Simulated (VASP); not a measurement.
# SrMg (R-3m) in VASP: notebook, part 2 of 2

VASP 6.6.1.

### Step 3. Single point, PBEsol

This run uses another cell than the first one, of 36.89 Å³/atom.

INCAR reads:

```
  ALGO = Normal
  EDIFF = 1E-7
  ENCUT = 520
  GGA = PS
  ISIF = 2
  ISMEAR = -1
  LASPH = True
  LCHARG = True
  LELF = True
  LREAL = False
  LVHAR = True
  LWAVE = False
  NBANDS = 13
  NELM = 80
  PREC = Accurate
  SIGMA = 0.1
```

KPOINTS reads:

```
k-points
0
Gamma
  8 8 8
```

POSCAR reads:

```
SrMg
1.0
    1.9894326327      1.1485999014      5.3807565638
   -1.9894326327      1.1485999014      5.3807565638
    0.0000000000     -2.2971998029      5.3807565638
Sr Mg
1 1
Direct
    0.5000000000      0.5000000000      0.5000000000
    0.0000000000      0.0000000000      0.0000000000
```

Potentials or basis: VASP PAW PBE potentials, release 64 (Sr_sv, Mg).

The run is started by

```
$ cat potpaw_PBE.64/Sr_sv/POTCAR potpaw_PBE.64/Mg/POTCAR > POTCAR
$ mpirun -np 1 vasp_std > vasp.out
```

OUTCAR:

```text
EDIFF = 1E-7
   ENCUT = 520
   GGA = PS
   ISIF = 2
   ISMEAR = -1
   LASPH = True
   LREAL = False
   NELM = 80
   PREC = Accurate

 ion  position               nearest neighbor table
   1  0.500  0.500  0.500-   2 3.54   2 3.54   2 3.54   2 3.54   2 3.54   2 3.54
   2  0.000  0.000  0.000-   1 3.54   1 3.54   1 3.54   1 3.54   1 3.54   1 3.54

  LATTYP: Found a trigonal (rhomboedric) cell.
 ALAT       =     5.8506123724
 COS(alpha) =     0.7687477069

  Lattice vectors:

 A1 = (   1.9894326327,   1.1485999014,   5.3807565638)
 A2 = (  -1.9894326327,   1.1485999014,   5.3807565638)
 A3 = (   0.0000000000,  -2.2971998029,   5.3807565638)

Analysis of symmetry for initial positions (statically):
=====================================================================
 Subroutine PRICEL returns:
 Original cell was already a primitive cell.

 Routine SETGRP: Setting up the symmetry group for a
 trigonal (rhombohedral) supercell.

 Subroutine GETGRP returns: Found 12 space group operations
 (whereof 12 operations were pure point group operations)
 out of a pool of 12 trial point group operations.

The static configuration has the point symmetry D_3d.

Analysis of symmetry for dynamics (positions and initial velocities):
=====================================================================
 Subroutine PRICEL returns:
 Original cell was already a primitive cell.

 Routine SETGRP: Setting up the symmetry group for a
 trigonal (rhombohedral) supercell.

 Subroutine GETGRP returns: Found 12 space group operations
 (whereof 12 operations were pure point group operations)
 out of a pool of 12 trial point group operations.

The dynamic configuration has the point symmetry D_3d.

 Subroutine INISYM returns: Found 12 space group operations
 (whereof 12 operations are pure point group operations),
 and found     1 'primitive' translations

----------------------------------------------------------------------------------------

                                     Primitive cell

  volume of cell :      73.7722

  direct lattice vectors                    reciprocal lattice vectors
     1.989432633  1.148599901  5.380756564     0.251327937  0.145104197  0.061949157
    -1.989432633  1.148599901  5.380756564    -0.251327937  0.145104197  0.061949157
     0.000000000 -2.297199803  5.380756564     0.000000000 -0.290208395  0.061949157

  length of vectors
     5.850612372  5.850612372  5.850612629     0.296746791  0.296746791  0.296746711

  position of ions in fractional coordinates (direct lattice)
     0.500000000  0.500000000  0.500000000
     0.000000000  0.000000000  0.000000000

  ion indices of the primitive-cell ions
   primitive index   ion index
                 1           1
                 2           2

----------------------------------------------------------------------------------------

 KPOINTS: k-points

Automatic generation of k-mesh.
 Grid dimensions read from file:
 generate k-points for:    8    8    8

 Generating k-lattice:

  Cartesian coordinates                     Fractional coordinates (reciprocal lattice)
     0.031415992  0.018138025  0.007743645     0.125000000  0.000000000  0.000000000
    -0.031415992  0.018138025  0.007743645     0.000000000  0.125000000  0.000000000
     0.000000000 -0.036276049  0.007743645     0.000000000  0.000000000  0.125000000
[... 40 lines left out ...]
   number of dos      NEDOS =    301   number of ions     NIONS =      2
   total plane-waves  NPLWV = 110592
   dimension x,y,z NGX =    48 NGY =   48 NGZ =   48
   dimension x,y,z NGXF=    96 NGYF=   96 NGZF=   96
   ions per type =               1   1
   NGX,Y,Z   is equivalent  to a cutoff of  13.64, 13.64, 13.64 a.u.
   NGXF,Y,Z  is equivalent  to a cutoff of  27.28, 27.28, 27.28 a.u.
 SYSTEM =  unknown system
   PREC   = accura    normal or accurate (medium, high low for compatibility)
   ISTART =      0    job   : 0-new  1-cont  2-samecut
   ICHARG =      2    charge: 1-file 2-atom 10-const
   ISPIN  =      1    spin polarized calculation?
   LNONCOLLINEAR =      F non collinear calculations
   LSORBIT =      F    spin-orbit coupling
   LASPH  =      T    aspherical Exc in radial PAW
   ENCUT  =  520.0 eV  38.22 Ry    6.18 a.u.  10.88 10.88 10.88*2*pi/ulx,y,z
   NELM   =     80;   NELMIN=  2; NELMDL= -5     # of ELM steps
   EDIFF  = 0.1E-06   stopping-criterion for ELM
   LREAL  =      F    real-space projection
   EDIFFG = 0.1E-05   stopping-criterion for IOM
   NSW    =      0    number of steps for IOM
   IBRION =     -1    ionic relax: 0-MD 1-quasi-New 2-CG
   NFREE  =      0    steps in history (QN), initial steepest desc. (CG)
   ISIF   =      2    stress and relaxation
   ISYM   =      2    0-nonsym 1-usesym 2-fastsym
   POTIM  = 0.5000    time-step for ionic-motion
   TEBEG  =    0.0;   TEEND  =   0.0 temperature during run
   PSTRESS=    0.0 pullay stress
   NELECT =      12.0000    total number of electrons
   NUPDOWN=      -1.0000    fix difference up-down
   EMIN   =  10.00;   EMAX   =-10.00  energy-range for DOS
   EFERMI =   0.00;   METHOD = LEGACY
   ISMEAR =    -1;   SIGMA  =   0.10  broadening in eV -4-tet -1-fermi 0-gaus
   EFERMI_NEDOS =   21; number of points for ismear=-14 and -15
   IALGO  =     38    algorithm
   IMIX   =      4    mixing-type and parameters
     AMIX     =   0.40;   BMIX     =  1.00
     AMIX_MAG =   1.60;   BMIX_MAG =  1.00
  volume/ion in A,a.u.               =      36.89       248.92
  Fermi-wavevector in a.u.,A,eV,Ry     =   0.893657  1.688768 10.865932  0.798624
  Thomas-Fermi vector in A             =   2.015763
   LORBIT       =      0    0 simple, 1 ext, 2 COOP (PROOUT), +10 PAW based schemes
   GGA     = PS    functional components
   LHFCALC =     F    Hartree Fock is set to
   AEXX    =    0.0000 exact exchange contribution
   IVDW    =     0    specifies the selected vdW correction
   LEPSILON=     F    determine dielectric tensor
   LRPA    =     F    only Hartree local field effects (RPA)
 non-spin polarized calculation
  energy-cutoff  :      520.00
  volume of cell :       73.77
 maximum number of plane-waves:      2011
 NGX is ok and might be reduce to    48
   NGX = 21   NGY = 21   NGZ = 21

 number of electron      12.0000000 magnetization

 Free energy of the ion-electron system (eV)
  ---------------------------------------------------
  ext. energy  EPLUGINS =         0.00000000
  ---------------------------------------------------
  free energy    TOTEN  =        -3.33214284 eV

  energy without entropy =       -3.26001661  energy(sigma->0) =       -3.29607973

 E-fermi :   1.7598     XC(G=0):  -7.9795

 val. band max:        1.7490232241   @ k =   0.2500   0.0000   0.0000
 cond. band min:       1.7649018137   @ k =   0.3750   0.0000   0.0000
 fundamental gap:      0.0158785895
 Fermi energy:         1.7598136376

 k-point     1 :       0.0000    0.0000    0.0000
  band No.  band energies     occupation
      1     -34.1066      2.00000
      2     -16.1701      2.00000
      3     -15.9997      2.00000
      4     -15.9997      2.00000
      5      -3.0052      2.00000
      6       1.4885      1.87557
      7       2.4918      0.00132
      8       4.6287      0.00000
      9       4.6287      0.00000
     10       5.9818      0.00000
     11       5.9818      0.00000
     12       8.5729      0.00000
     13       8.6958      0.00000
[... 354 lines left out ...]
  band No.  band energies     occupation
      1     -34.0940      2.00000
      2     -16.1632      2.00000
      3     -16.1483      2.00000
      4     -16.0370      2.00000
      5      -1.8809      2.00000
      6       1.0749      1.99788
      7       2.9518      0.00001
      8       3.5499      0.00000
      9       4.9689      0.00000
     10       5.0377      0.00000
     11       5.7127      0.00000
     12       7.1412      0.00000
     13       7.8915      0.00000

 [... further k-points ...]

------------------------ aborting loop because EDIFF is reached ----------------------------------------

  FORCE on cell =-STRESS in cart. coord.  units (eV):
  Direction    XX          YY          ZZ          XY          YZ          ZX
  --------------------------------------------------------------------------------------
  -------------------------------------------------------------------------------------
  Total        0.0705719      0.0705719      0.8708311      0.0000000     -0.0000000      0.0000000
  in kB        1.5326738      1.5326750     18.9126284      0.0000000     -0.0000000      0.0000000
  external PRESSURE =       7.3259924 kB  Pullay stress =       0.0000000 kB

 VOLUME and BASIS-vectors are now :
 -----------------------------------------------------------------------------
  energy-cutoff  :      520.00
  volume of cell :       73.77
      direct lattice vectors                 reciprocal lattice vectors
     1.989432633  1.148599901  5.380756564     0.251327937  0.145104197  0.061949157
    -1.989432633  1.148599901  5.380756564    -0.251327937  0.145104197  0.061949157
     0.000000000 -2.297199803  5.380756564     0.000000000 -0.290208395  0.061949157

 POSITION                                       TOTAL-FORCE (eV/Angst)
 -----------------------------------------------------------------------------------
      0.00000     -0.00000      8.07113         0.000000      0.000000      0.000000
      0.00000      0.00000      0.00000        -0.000000     -0.000000     -0.000000
 -----------------------------------------------------------------------------------
    total drift:                                0.000000      0.000000     -0.000000

  FREE ENERGIE OF THE ION-ELECTRON SYSTEM (eV)
  ---------------------------------------------------
  free  energy   TOTEN  =        -3.3321428425 eV

  energy  without entropy=       -3.2600166117  energy(sigma->0) =       -3.29607973
```

OSZICAR:

```text
N       E                     dE             d eps       ncg     rms          rms(c)
DAV:   1     0.469110368269E+02    0.46911E+02   -0.53492E+03  1698   0.745E+02
DAV:   2    -0.623248725361E-01   -0.46973E+02   -0.45702E+02  2127   0.159E+02
DAV:   3    -0.329247831647E+01   -0.32302E+01   -0.32084E+01  2948   0.319E+01
DAV:   4    -0.339390215130E+01   -0.10142E+00   -0.10136E+00  2214   0.453E+00
DAV:   5    -0.339632806269E+01   -0.24259E-02   -0.24258E-02  2545   0.607E-01    0.172E+01
DAV:   6    -0.334273889111E+01    0.53589E-01   -0.89182E-02  2043   0.129E+00    0.900E+00
DAV:   7    -0.333343642216E+01    0.93025E-02   -0.56568E-02  2201   0.128E+00    0.685E-01
DAV:   8    -0.333208848214E+01    0.13479E-02   -0.70089E-03  2000   0.395E-01    0.210E-01
DAV:   9    -0.333213344445E+01   -0.44962E-04   -0.27894E-04  2310   0.100E-01    0.395E-02
DAV:  10    -0.333214039907E+01   -0.69546E-05   -0.42231E-05  2447   0.245E-02    0.187E-02
DAV:  11    -0.333214297981E+01   -0.25807E-05   -0.17435E-06  2216   0.114E-02    0.687E-03
DAV:  12    -0.333214281387E+01    0.16594E-06   -0.17904E-07  1860   0.254E-03    0.987E-04
DAV:  13    -0.333214284255E+01   -0.28679E-07   -0.45078E-08  1328   0.132E-03
   1 F= -.33321428E+01 E0= -.32960797E+01  d E =-.721262E-01
```

stdout:

```text
POSCAR found type information on POSCAR SrMg
 POSCAR found :  2 types and       2 ions
 scaLAPACK will be used
 -----------------------------------------------------------------------------
|                                                                             |
|                                                                             |
|     You enforced a specific xc type in the INCAR file but a different       |
|     I HOPE YOU KNOW WHAT YOU ARE DOING!                                     |
|                                                                             |
 -----------------------------------------------------------------------------

 LDA part: xc-table for (Slater+PW92), standard interpolation
 POSCAR, INCAR and KPOINTS ok, starting setup
 FFT: planning ... GRIDC
 FFT: planning ... GRID_SOFT
 FFT: planning ... GRID
 WAVECAR not read
 entering main loop
```

Wall time 2.1 min (1 thread of Intel Xeon Platinum 8259CL at 2.50GHz (Skylake/Cascade Lake), shared host); peak memory 0.34 GiB.

What came out:

* Free energy: -3.3321 eV
* Pressure: 0.7 GPa
* Band gap on the k mesh: zero (bands 6 and 7 overlap by 0.65 eV)

Stress tensor (GPa, compression positive):
```
0.15 0.00 0.00
0.00 0.15 0.00
0.00 0.00 1.89
```

Caveat: the PAW data sets were made with another functional, which shifts forces and pressure a little.

The gap in the log of VASP goes by the Fermi energy; the results here count the filled bands.